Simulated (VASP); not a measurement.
# SrCl2: accuracy against cost in the k-mesh and precision settings, part 3 of 3

A convergence test on SrCl2: the k-mesh and precision settings. The atoms are off their equilibrium sites, so that forces can be compared too. The series runs use r2SCAN. The atoms of the start are displaced at random from the sites of a Fm-3m cell.

VASP 6.6.1; r2SCAN; plane waves and PAW (Sr_sv, Cl).

So far. Step 13 (Precision settings: PREC = Single): Against the first of the series the energy moves by +1.34 meV an atom and the pressure by -0.02 GPa, after 14 cycles in 48 s. Step 14 (Precision settings: PREC = Accurate): Against the first of the series the energy moves by +1.45 meV an atom while the pressure stays within 0.01 GPa, after 14 cycles in 49 s.

**15. Precision settings: LREAL = Auto**

The input, INCAR:

```
SYSTEM = SrCl2
PREC = Accurate
ENCUT = 400
EDIFF = 1E-06
NELM = 100
ISMEAR = -1
SIGMA = 0.05
LREAL = Auto
ALGO = Normal
METAGGA = R2SCAN
LASPH = .TRUE.
NBANDS = 18
LORBIT = 11
LWAVE = .FALSE.
LCHARG = .FALSE.
KPAR = 4
ISIF = 2
```

The input, POSCAR:

```
SrCl2
1.0
    0.0000000000      3.4883500000      3.4883500000
    3.4883500000      0.0000000000      3.4883500000
    3.4883500000      3.4883500000      0.0000000000
Sr Cl
1 2
Direct
   -0.0097240000     -0.0002240000     -0.0007080000
    0.2494120000      0.2559290000      0.2488050000
    0.7603750000      0.7503140000      0.7444680000
```

The input, KPOINTS:

```
Automatic mesh
0
Gamma
7 7 7
0 0 0
```

The projector-augmented-wave data sets are Sr_sv and Cl (PBE family, release 64).

Run with:

```console
$ mpirun -np 4 vasp_std
```

What it wrote:

```text
[banner, memory and clock lines left out]
running    4 mpi-ranks, on    1 nodes
[...]
|                                                                             |
|               ----> ADVICE to this user running VASP <----                  |
|                                                                             |
|     You have a (more or less) 'small supercell' and for smaller cells       |
|     it is recommended to use the reciprocal-space projection scheme!        |
|     The real-space optimization is not efficient for small cells and it     |
|     is also less accurate ...                                               |
|     Therefore, set LREAL=.FALSE. in the INCAR file.                         |
|                                                                             |

 [... a notice as in an earlier step ...]

 LDA part: xc-table for (None), standard interpolation
 POSCAR, INCAR and KPOINTS ok, starting setup
[...]
entering main loop
       N       E                     dE             d eps       ncg     rms          rms(c)
DAV:   1     0.986903238043E+02    0.98690E+02   -0.10152E+04  6192   0.996E+02
DAV:   2    -0.345713412877E+02   -0.13326E+03   -0.12986E+03  8094   0.216E+02
DAV:   3    -0.423510284581E+02   -0.77797E+01   -0.77569E+01  9038   0.534E+01
DAV:   4    -0.425537368003E+02   -0.20271E+00   -0.20219E+00  9766   0.748E+00
[...]
DAV:  12    -0.356771080070E+02   -0.10928E-04   -0.82437E-06  9906   0.196E-02    0.867E-03
DAV:  13    -0.356771130986E+02   -0.50915E-05   -0.48611E-06  7170   0.149E-02    0.364E-03
DAV:  14    -0.356771130708E+02    0.27741E-07   -0.14817E-07  7694   0.273E-03
   1 F= -.35677113E+02 E0= -.35677113E+02  d E =-.175170E-10
```

Run time: 59 s. Hardware: 4 MPI ranks of Intel Xeon 6975P-C (Granite Rapids), shared host; peak memory 0.97 GiB; 3.8 min of CPU time.

Parts of OUTCAR (step 15):

```text
  Total        0.2133815      0.2016215      0.1914430      0.0521341     -0.0592867      0.0653345
  in kB        4.0269593      3.8050221      3.6129338      0.9838799     -1.1188658      1.2330001
  external PRESSURE =       3.8149718 kB  Pullay stress =       0.0000000 kB

 POSITION                                       TOTAL-FORCE (eV/Angst)
 -----------------------------------------------------------------------------------
      6.97345      6.94031      6.94200         0.019515      0.113774      0.180757
      1.76069      1.73796      1.76281        -0.074781     -0.004469     -0.049701
      5.21432      5.24942      5.26981         0.055266     -0.109305     -0.131056
 -----------------------------------------------------------------------------------
    total drift:                               -0.003556      0.004193      0.002125

  FREE ENERGIE OF THE ION-ELECTRON SYSTEM (eV)
  ---------------------------------------------------
  free  energy   TOTEN  =       -35.6771130708 eV

  energy  without entropy=      -35.6771130708  energy(sigma->0) =      -35.67711307

[... 2 parts as in an earlier step ...]

[... 1 further part left out ...]
[key lines of the parts left out:]
E-fermi :   0.8830
```

Against PREC = Accurate, on which this run builds, the energy moves by -0.30 meV an atom while the pressure stays within 0.01 GPa, after 14 cycles in 59 s.

**16. Precision settings: ADDGRID on**

INCAR: that of step 15 with these lines changed.

```diff
@@ -7,3 +7,3 @@
 SIGMA = 0.05
-LREAL = Auto
+LREAL = .FALSE.
 ALGO = Normal
@@ -17 +17,2 @@
 ISIF = 2
+ADDGRID = .TRUE.
```

POSCAR is that of step 15.

KPOINTS is that of step 15.

Run with:

```console
$ mpirun -np 4 vasp_std
```

What it wrote:

```text
[... set-up lines as in an earlier step ...]
 entering main loop
       N       E                     dE             d eps       ncg     rms          rms(c)
DAV:   1     0.986912672550E+02    0.98691E+02   -0.10152E+04  6192   0.996E+02
DAV:   2    -0.345704628741E+02   -0.13326E+03   -0.12986E+03  8094   0.216E+02
DAV:   3    -0.423501788877E+02   -0.77797E+01   -0.77569E+01  9038   0.534E+01
DAV:   4    -0.425528807135E+02   -0.20270E+00   -0.20218E+00  9766   0.748E+00
[...]
DAV:  12    -0.356762025131E+02   -0.10929E-04   -0.82435E-06  9906   0.196E-02    0.867E-03
DAV:  13    -0.356762076053E+02   -0.50922E-05   -0.48613E-06  7170   0.149E-02    0.365E-03
DAV:  14    -0.356762075776E+02    0.27662E-07   -0.14818E-07  7694   0.273E-03
   1 F= -.35676208E+02 E0= -.35676208E+02  d E =-.175491E-10
```

The job ended after 53 s (4 MPI ranks; peak memory 1.5 GiB).

Parts of OUTCAR (step 16):

```text
  Total        0.2119351      0.2018568      0.1916058      0.0523870     -0.0583098      0.0653593
  in kB        3.9996630      3.8094641      3.6160063      0.9886540     -1.1004285      1.2334679
  external PRESSURE =       3.8083778 kB  Pullay stress =       0.0000000 kB

 POSITION                                       TOTAL-FORCE (eV/Angst)
 -----------------------------------------------------------------------------------
      6.97345      6.94031      6.94200         0.019188      0.113800      0.180598
      1.76069      1.73796      1.76281        -0.074540     -0.004409     -0.049697
      5.21432      5.24942      5.26981         0.055352     -0.109391     -0.130901
 -----------------------------------------------------------------------------------
    total drift:                               -0.003554      0.004004      0.002477

  FREE ENERGIE OF THE ION-ELECTRON SYSTEM (eV)
  ---------------------------------------------------
  free  energy   TOTEN  =       -35.6762075776 eV

  energy  without entropy=      -35.6762075776  energy(sigma->0) =      -35.67620758

[... 2 parts as in an earlier step ...]

[... 1 further part left out ...]
[key lines of the parts left out:]
E-fermi :   0.8829
```

Against PREC = Accurate, on which this run builds, the energy stays within 0.01 meV an atom and the pressure within 0.01 GPa, after 14 cycles in 53 s.

**17. Precision settings: LASPH on**

INCAR: that of step 16 with these lines changed.

```diff
@@ -17,2 +17 @@
 ISIF = 2
-ADDGRID = .TRUE.
```

POSCAR is that of step 16.

KPOINTS is that of step 16.

Run with:

```console
$ mpirun -np 4 vasp_std
```

What it wrote:

```text
[... set-up lines as in an earlier step ...]
 entering main loop
       N       E                     dE             d eps       ncg     rms          rms(c)
[... 14 cycles as in an earlier step ...]
   1 F= -.35676210E+02 E0= -.35676210E+02  d E =-.175494E-10
```

The job ended after 53 s (4 MPI ranks; peak memory 1.1 GiB).

From OUTCAR (step 17):

```text
[... 6 parts as in an earlier step ...]

[... 1 further part left out ...]
[key lines of the parts left out:]
E-fermi :   0.8829
```

LASPH is on in all runs of this series, so this run repeats PREC = Accurate.

**18. The precision settings series as a table**

This step: convergence of r2SCAN results with the precision; plane waves and PAW (VASP 6.6.1).

No new run; the numbers come from the runs before.

Differences are taken from the run with PREC = Normal. Results of the series, by row:

| setting | status | energy less the reference (meV/atom) | pressure (GPa) | largest force difference (meV/Å) | gap (eV) | SCF cycles | wall time (s) |
| --- | --- | --- | --- | --- | --- | --- | --- |
| PREC = Low | converged | -1.44 | 0.3776 | 15.92 | 5.985 | 14 | 27 |
| PREC = Medium | converged | -0.8229 | 0.38 | 16.83 | 5.99 | 14 | 27 |
| PREC = Normal | converged | 0 | 0.3809 | 0 | 5.989 | 14 | 27 |
| PREC = Single | converged | -0.1024 | 0.3625 | 4.654 | 5.989 | 14 | 48 |
| PREC = Accurate | converged | 0.01184 | 0.3809 | 2.43 | 5.989 | 14 | 49 |
| LREAL = Auto | converged | -0.2891 | 0.3815 | 2.454 | 5.989 | 14 | 59 |
| ADDGRID = .TRUE. | converged | 0.0127 | 0.3808 | 2.428 | 5.989 | 14 | 53 |
| LASPH = .TRUE. | converged | 0.01184 | 0.3809 | 2.43 | 5.989 | 14 | 53 |

**19. Results**

* k-mesh from which the energy stays within 10 meV/atom of the reference: 3 3 3
* k-mesh from which the energy stays within 1 meV/atom of the reference: 3 3 3
* k-mesh from which the pressure stays within 0.2 GPa of the reference: 3 3 3
* spread of the pressure over the k-mesh: 0.217 GPa
* spread of the energy over the k-mesh: 11.3 meV/atom
* spread of the pressure over the precision settings: 0.0190 GPa
* spread of the energy over the precision settings: 1.45 meV/atom

**Reading.** From 3 3 3 on, the energy stays within 1 meV an atom of the reference, at 7.3 % of its time. The pressure holds within 0.2 GPa from 3 3 3 on. The gap in the table jumps with the points that each mesh happens to hold, and is no measure of convergence. Among the precision settings, PREC = Low moves the energy most against PREC = Accurate (-1.5 meV an atom), and PREC = Single the pressure (-0.02 GPa). The fastest converged run is PREC = Low, at 27 s against 49 s; on a shared host such times are rough. LREAL = Auto is slower here: projection in real space pays only in large cells. Differences are taken from the run with 10 10 10, which is itself not the exact limit.

[Lines on the potential files, build, host, timing and source positions are cut from VASP's logs without a mark.]

[Logs are printed without paths, hosts, clocks, repeated set-up lines and the standing remarks that a program may print on its own settings, such as how far it seeks lower states.]

[Hosts, paths, dates, database ids (printed as entryN), source tags and the programs' standing remarks are cut or masked in the printed files.]

[A measured line is paired with the nearest computed mode of its activity, which favours agreement.]

[In band tables of VASP the shares of atoms and orbitals are scaled to a sum of 1 inside the atoms' spheres.]
